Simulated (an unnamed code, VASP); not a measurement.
# TaCu3Te4 (P-43m): VASP beside the unnamed code, part 2 of 2

Aim: how closely do two programs agree when they are given the same cell, functional and k mesh? The cell is taken from a series of runs on this material, whose earlier steps may have relaxed, scaled, displaced or heated it; both programs get it as it stands.

VASP 6.6.1 and the unnamed code.

So far: The structure; VASP: relaxation of cell and atoms, r2SCAN.

### 3. The unnamed code: relaxation of cell and atoms, r2SCAN

Level of this step: the unnamed code beside VASP: Kohn-Sham DFT, plane waves, r2SCAN (unnamed code).

The unnamed code runs on its default PAW (the set named soft_2) files.

The same cell, functional, mesh and smearing now go to the unnamed code.

Input file input.yaml:

```yaml
crystal:
  lattice:
    - [5.9598127, 0.0, 0.0]
    - [0.0, 5.9598127, 0.0]
    - [0.0, 0.0, 5.9598127]
  atoms:
    - { symbol: Ta, position: [0.0, 0.0, 0.0] }
    - { symbol: Cu, position: [0.0, 0.5, 0.0] }
    - { symbol: Cu, position: [0.5, 0.0, 0.0] }
    - { symbol: Cu, position: [0.0, 0.0, 0.5] }
    - { symbol: Te, position: [0.25647736, 0.74352264, 0.74352264] }
    - { symbol: Te, position: [0.25647736, 0.25647736, 0.25647736] }
    - { symbol: Te, position: [0.74352264, 0.25647736, 0.74352264] }
    - { symbol: Te, position: [0.74352264, 0.74352264, 0.25647736] }
basis:
  ecutwfc: 500
  xc_grid: 2
hamiltonian:
  xc: r2scan
kpoints:
  mp_grid: { grid: [5, 5, 5] }
scf:
  occupations: { method: fermi_dirac, width: 0.01 }
  max_iter: 150
output:
  forces: true
  stress: true
relax:
  f_tol: 0.01
  max_steps: 60
  cell: {}
checkpoint:
  write: "../r2scan.run"
  compress: false
  write_wavefunctions: false
  write_every: 100000
```

Run with:

```
dft run input.yaml --threads 1 --pin off --max-ram 2355MiB --backend cpu --events-out ev --progress --plain --runs-dir out
```

Numbers of over 12 decimals in the logs are rounded to 6 here.

Log:

```text
Engine: dft, aarch64-unknown-linux-gnu
Pseudopotentials: kind: paw
Pseudopotential: Ta, paw, valence charge 13, recommended cutoff 500 eV (meta_gga), Ta.paw
Pseudopotential: Cu, paw, valence charge 19, recommended cutoff 500 eV (meta_gga), Cu.paw
Pseudopotential: Te, paw, valence charge 16, recommended cutoff 500 eV (meta_gga), Te.paw
Functional definition: r2SCAN
  parameter k0 = 0.174
  parameter k1 = 0.065
  parameter a1 = 4.9479
  exchange = r2scan_x(k0 = k0, k1 = k1, a1 = a1)
  correlation = r2scan_c
Crystal: 8 atoms, lattice volume = 211.689 Å³
Basis set: ecut = 500 eV, 5449 PW (Γ), exchange–correlation on 90×90×90 points (8 copies of the dense FFT grid, shifted against one another)
Bands: 81, of which v1, the nominal top of the filled ones, is band 67 counted from 1 (66 counted from 0)
Symmetry: 24 space group operations
Space group: P-43m (ITA 215), of the structure as read, at distance tolerance 6.0e-5 Å
k-points: 10 of 125 (time reversal used)
Non-local potential: Ta, projectors of the file, l = 0: 3, l = 1: 2, l = 2: 2, l = 3: 1
Non-local potential: Cu, projectors of the file, l = 0: 3, l = 1: 2, l = 2: 3, l = 3: 1
Non-local potential: Te, projectors of the file, l = 0: 2, l = 1: 2, l = 2: 2, l = 3: 2
PAW form: soft (Blöchl's): semilocal exchange-correlation on the pseudo side does not see the compensation charge
PAW frozen core: Ta, regenerated for the run's functional (the file was generated under x = pbe(κ = 0.804, μ = 0.219515), c = pbe(β = 0.066725))
PAW frozen core: Cu, regenerated for the run's functional (the file was generated under x = pbe(κ = 0.804, μ = 0.219515), c = pbe(β = 0.066725))
PAW frozen core: Te, regenerated for the run's functional (the file was generated under x = pbe(κ = 0.804, μ = 0.219515), c = pbe(β = 0.066725))
PAW one-centre angular grid: Ta, 590 points (default); XC on 160 Gauss nodes
PAW one-centre angular grid: Cu, 590 points (default); XC on 160 Gauss nodes
PAW one-centre angular grid: Te, 590 points (default); XC on 160 Gauss nodes
Initial density: superposition of atomic densities (neutral atoms: chi_scale 0, normalization atom), corrected by the library's trained network
Initial wavefunctions: pseudopotential atomic-orbital guess
Functional: x = r2scan, c = r2scan; τ floored in thin density (d = 2e-4 eV/Å³)
SCF iter   1: F=—  HF=-57819.993755 eV  |F-HF|=—  |Δ(HF+E_count)|=         —  Δρ=2.26e-2  dr2=7.67e-1  dr2_τ=2.61e-2  ethr=1.77e-3  ⟨swp⟩=6.2  Hψ=3123  notcnv=0  defer=2
preconditioner: auto → Resta (q_TF=auto, 2.528 Å⁻¹)  ε∞=6.7  [insulator: Δε(μ)=1.622 eV  Ē_g=8.454 eV  σ=0.010 eV  W_gap=1.00  n_scr=56 (ndim 8)  ℏωp=20.1 eV  f_vac=0.124  D(μ)=0.00/eV (n_scr^D=0)  ε∞_Penn≈6.7]
SCF iter   2: F=—  HF=-57820.060934 eV  |F-HF|=—  |Δ(HF+E_count)|=   6.72e-2  Δρ=1.99e-2  dr2=5.67e-1  dr2_τ=1.72e-2  ethr=5.72e-4  ⟨swp⟩=2.8  Hψ=1651  notcnv=0  defer=85
SCF iter   3: F=—  HF=-57819.933577 eV  |F-HF|=—  |Δ(HF+E_count)|=   1.27e-1  Δρ=4.31e-3  dr2=3.13e-2  dr2_τ=3.58e-4  ethr=4.23e-4  ⟨swp⟩=2.0  Hψ=1034  notcnv=0  defer=75
automatic band count: iteration 3 solves 80 bands in place of 81: the levels show a gap, and the empty bands left out lie too high to hold charge; the band table lists the bands solved (type scf.n_extra_bands for more)
SCF iter   4: F=—  HF=-57819.930779 eV  |F-HF|=—  |Δ(HF+E_count)|=   2.80e-3  Δρ=1.31e-3  dr2=3.47e-3  dr2_τ=1.31e-4  ethr=2.33e-5  ⟨swp⟩=2.1  Hψ=1210  notcnv=0  defer=55
automatic band count: iteration 4 solves 78 bands in place of 80: the levels show a gap, and the empty bands left out lie too high to hold charge; the band table lists the bands solved (type scf.n_extra_bands for more)
SCF iter   5: F=—  HF=-57819.931065 eV  |F-HF|=—  |Δ(HF+E_count)|=   2.85e-4  Δρ=6.58e-4  dr2=8.74e-4  dr2_τ=4.15e-5  ethr=2.59e-6  ⟨swp⟩=2.0  Hψ=1045  notcnv=0  defer=55
SCF iter   6: F=—  HF=-57819.931061 eV  |F-HF|=—  |Δ(HF+E_count)|=   3.55e-6  Δρ=2.23e-4  dr2=9.64e-5  dr2_τ=6.62e-6  ethr=6.52e-7  ⟨swp⟩=2.0  Hψ=1044  notcnv=0  defer=55
SCF iter   7: F=—  HF=-57819.931060 eV  |F-HF|=—  |Δ(HF+E_count)|=   1.62e-6  Δρ=1.49e-4  dr2=4.99e-5  dr2_τ=4.15e-7  ethr=7.20e-8  ⟨swp⟩=2.6  Hψ=1052  notcnv=0  defer=55
SCF iter   8: F=—  HF=-57819.931061 eV  |F-HF|=—  |Δ(HF+E_count)|=   1.05e-6  Δρ=4.55e-5  dr2=5.25e-6  dr2_τ=3.95e-8  ethr=3.72e-8  ⟨swp⟩=1.2  Hψ=729  notcnv=0  defer=55
SCF iter   9: F=—  HF=-57819.931060 eV  |F-HF|=—  |Δ(HF+E_count)|=   4.01e-7  Δρ=9.22e-6  dr2=1.44e-7  dr2_τ=1.42e-9  ethr=3.92e-9  ⟨swp⟩=2.0  Hψ=1010  notcnv=0  defer=55
SCF iter  10: F=-57819.931060 eV  HF=-57819.931060 eV  |F-HF|=1.73e-9  |Δ(HF+E_count)|=   9.46e-8  Δρ=1.35e-6  dr2=5.93e-9  dr2_τ=1.64e-10  ethr=7.46e-11  ⟨swp⟩=4.8  Hψ=2499  notcnv=0
SCF 1 converged in 10 iterations: F = -57819.931060 eV  dr2 = 5.93e-9
  greatest PAW one-centre occupation: 1.000 electrons in one spin orbital (limit 2), on the Cu atom at site 3 (counted from 0), in its partial waves of l = 0
relax step   1: F+E_penalty+E_count = -57819.93106028 eV  Δ(F+E_penalty+E_count) = +0.000e0 eV  max|allowed force component| = 1.605e-3 eV/Å  Δτ_max = 0.0000 Å  P = +0.028 GPa  Ω = 211.689 Å³  (10 SCF iters, dr2 threshold 1.00e-7 eV, accepted)
Initial density: handed on by an earlier stage of this run
Initial wavefunctions: pseudopotential atomic-orbital guess (no wavefunctions were taken with the density)
iter 1 solved again at ethr=3.41e-7 eV; its pass at ethr=3.10e-3 eV (dr2=4.57e-4 eV) is discarded
SCF iter   1: F=—  HF=-57819.931100 eV  |F-HF|=—  |Δ(HF+E_count)|=         —  Δρ=2.10e-6  dr2=9.04e-9  dr2_τ=1.03e-9  ethr=3.41e-7  ⟨swp⟩=4.0  Hψ=5424  notcnv=0
eigensolver tolerance schedule: the retry pair's looser diagonalisation over-reported the residual by 50549.93 of it (diagonalisation noise at an unbounded share of the residual, at the tolerance the schedule requests for it); recorded, not acted on — ethr = c·dr2/N_el stays at c = 1.0e-1
preconditioner: auto → Resta (q_TF=auto, 2.528 Å⁻¹)  ε∞=6.9  [insulator: Δε(μ)=1.511 eV  Ē_g=8.279 eV  σ=0.010 eV  W_gap=1.00  n_scr=56 (ndim 8)  ℏωp=20.1 eV  f_vac=0.126  D(μ)=0.00/eV (n_scr^D=0)  ε∞_Penn≈6.9]
SCF iter   2: F=—  HF=-57819.931060 eV  |F-HF|=—  |Δ(HF+E_count)|=   4.00e-5  Δρ=2.19e-6  dr2=6.17e-9  dr2_τ=6.11e-10  ethr=6.75e-12  ⟨swp⟩=3.7  Hψ=2120  notcnv=0
SCF iter   3: F=—  HF=-57819.931060 eV  |F-HF|=—  |Δ(HF+E_count)|=  1.16e-10  Δρ=9.22e-7  dr2=2.25e-9  dr2_τ=9.62e-11  ethr=4.60e-12  ⟨swp⟩=2.0  Hψ=1042  notcnv=0
SCF iter   4: F=—  HF=-57819.931060 eV  |F-HF|=—  |Δ(HF+E_count)|=  8.22e-10  Δρ=1.23e-6  dr2=2.21e-9  dr2_τ=3.17e-11  ethr=1.68e-12  ⟨swp⟩=2.4  Hψ=1227  notcnv=0
SCF iter   5: F=—  HF=-57819.931060 eV  |F-HF|=—  |Δ(HF+E_count)|=  6.11e-10  Δρ=3.50e-7  dr2=1.54e-10  dr2_τ=4.37e-11  ethr=1.65e-12  ⟨swp⟩=2.7  Hψ=1372  notcnv=0
SCF iter   6: F=-57819.931060 eV  HF=-57819.931060 eV  |F-HF|=7.28e-11  |Δ(HF+E_count)|=  6.55e-11  Δρ=2.11e-7  dr2=5.72e-11  dr2_τ=3.77e-12  ethr=1.00e-12  ⟨swp⟩=4.8  Hψ=2693  notcnv=0
SCF 2 converged in 6 iterations: F = -57819.931060 eV  dr2 = 5.72e-11
relax step   2: F+E_penalty+E_count = -57819.93106029 eV  Δ(F+E_penalty+E_count) = -2.779e-9 eV  max|allowed force component| = 1.605e-3 eV/Å  Δτ_max = 0.0000 Å  P = +0.028 GPa  Ω = 211.689 Å³  stress off target by 2.84e-2 GPa  SCF on the basis re-selected at this cell (its energy is not comparable with the rows above)  (6 SCF iters)
basis re-selected at this cell: Δ(F+E_penalty+E_count) = -2.779e-9 eV, ΔP = -0.000 GPa vs the last step (what re-selecting the basis moved, of the pressure what is left beyond the Pulay correction that the steps carried, after the strain that the cell walked since its last selection, with what the two solves' SCF thresholds leave and, on support functions, any second-order correction that the steps lacked; it is no m [...]
SCF converged after 6 iterations
Free energy (F): -57819.931060 eV
Harris-Foulkes:  -57819.931060 eV  (|F-HF|=7.28e-11)
Internal energy: -57819.931060 eV  (E = F + TS)
E sigma→0 (E₀):  -57819.931060 eV
Fermi energy:    9.601452 eV
--- Per-component energies (eV) ---
  E_band       = -2864.186507
  E_kinetic    = 1986.744099
  E_local      = -24536.455340  (includes V_loc(G=0)·N_el)
  E_nonlocal   = -23.512064
  E_hartree    = 11935.258011
  E_xc         = -913.144852
  E_vxc        = -1037.479967  (∫ρ·V_xc dr)
  E_paw        = -32219.250114  (= ΣΔE_a)
  E_vpaw       = -3188.944506  (= ΣTr[D̂ρ^β])
  E_aug_tail   = 0.000386  (compensation charges beyond the density's cutoff)
  E_vtau       = 64.946054  (kinetic-family band-sum trace: ∫τ·v_τ [+ j·A + Jᵃ·Aᵃ] dr)
  E_ewald      = -14049.051003
  E_core_change = -0.520182  (= ΣΔE_core)
  E_smearing   = -0.000000  (= −TS)
  E_closure    = -0.000000  (closes the sum)
  Σ components = -57819.931060   (vs F -57819.931060, Δ=0.00e0)
--- Forces (eV/Å), atoms counted from 1 ---
  atom   1  Ta    -0.00000000     0.00000000     0.00000000
  atom   2  Cu     0.00000000    -0.00000000     0.00000000
  atom   3  Cu     0.00000000     0.00000000    -0.00000000
  atom   4  Cu     0.00000000    -0.00000000    -0.00000000
  atom   5  Te     0.00160467    -0.00160467    -0.00160467
  atom   6  Te     0.00160467     0.00160467     0.00160467
  atom   7  Te    -0.00160467     0.00160467    -0.00160467
  atom   8  Te    -0.00160467    -0.00160467     0.00160467
  max |Σ_I F_I| component: 9.28e-17 eV/Å
--- Stress (GPa, compression-positive) ---
        0.028419       0.000000       0.000000
        0.000000       0.028419      -0.000000
        0.000000      -0.000000       0.028419
  P = ⅓ Tr σ = 0.0284 GPa (0.284 kbar)
--- Relaxed structure (1 steps of the walk, 1 accepted, 1 SCFs on fresh bases) ---
  F+E_penalty+E_count = -57819.93106029 eV   max|allowed force component| = 1.605e-3 eV/Å   (the final SCF, on the basis selected at the relaxed cell)
  cell:  # Å, volume = 211.6888 Å³
    - [5.9598127, 0.0, 0.0]
    - [0.0, 5.9598127, 0.0]
    - [0.0, 0.0, 5.9598127]
  atoms:
    - { symbol: Ta, position: [0.0, 0.0, 0.0] }
    - { symbol: Cu, position: [0.0, 0.5, 0.0] }
    - { symbol: Cu, position: [0.5, 0.0, 0.0] }
    - { symbol: Cu, position: [0.0, 0.0, 0.5] }
    - { symbol: Te, position: [0.25647736, 0.743523, 0.743523] }
    - { symbol: Te, position: [0.25647736, 0.25647736, 0.25647736] }
    - { symbol: Te, position: [0.743523, 0.25647736, 0.743523] }
    - { symbol: Te, position: [0.743523, 0.743523, 0.25647736] }
```

It took 62 s on 1 thread of Arm Neoverse V2, shared host.

### 4. Comparison

Known differences besides the potentials themselves: VASP keeps PBE cores, the unnamed code makes them for the functional; the data sets hold 134 valence electrons in the unnamed code (on its default PAW (the set named soft_2) files) and 68 in VASP; the cutoff is 500 eV in the unnamed code and 660 eV in VASP; the unnamed code adds a Pulay correction to the stress that steers its cell, VASP none. Total energies have different zeros and are not compared.

The two programs side by side:

| quantity | unnamed code | VASP | difference |
| --- | --- | --- | --- |
| volume (Å³) | 211.69 | 212.13 | -0.21 % |
| edge a after relaxation, in the typed setting (Å) | 5.960 | 5.964 | -0.07 % |

### 5. Summary of results

```json
{
 "difference in volume (relaxation of cell and atoms, r2SCAN)": "-0.21 %"
}
```

The difference in volume is -0.21 % (relaxation of cell and atoms, r2SCAN), within the 1.2 % picked in this series as the mark of a large difference, as far as the stopping tolerances let one tell. The data sets hold unlike numbers of valence electrons (134 in the unnamed code and 68 in VASP), so part of the differences may come from the potentials. How closely two codes agree says nothing of how well the functional describes the real material.

[Lines on the potential files, build, host, timing and source positions are cut from VASP's logs without a mark.]

[Logs are printed without paths, hosts, clocks, repeated set-up lines and the standing remarks that a program may print on its own settings, such as how far it seeks lower states.]

[Hosts, paths, dates, database ids (printed as entryN), source tags and the programs' standing remarks are cut or masked in the printed files.]

[VASP runs that did not converge can be left out without a line of their own.]
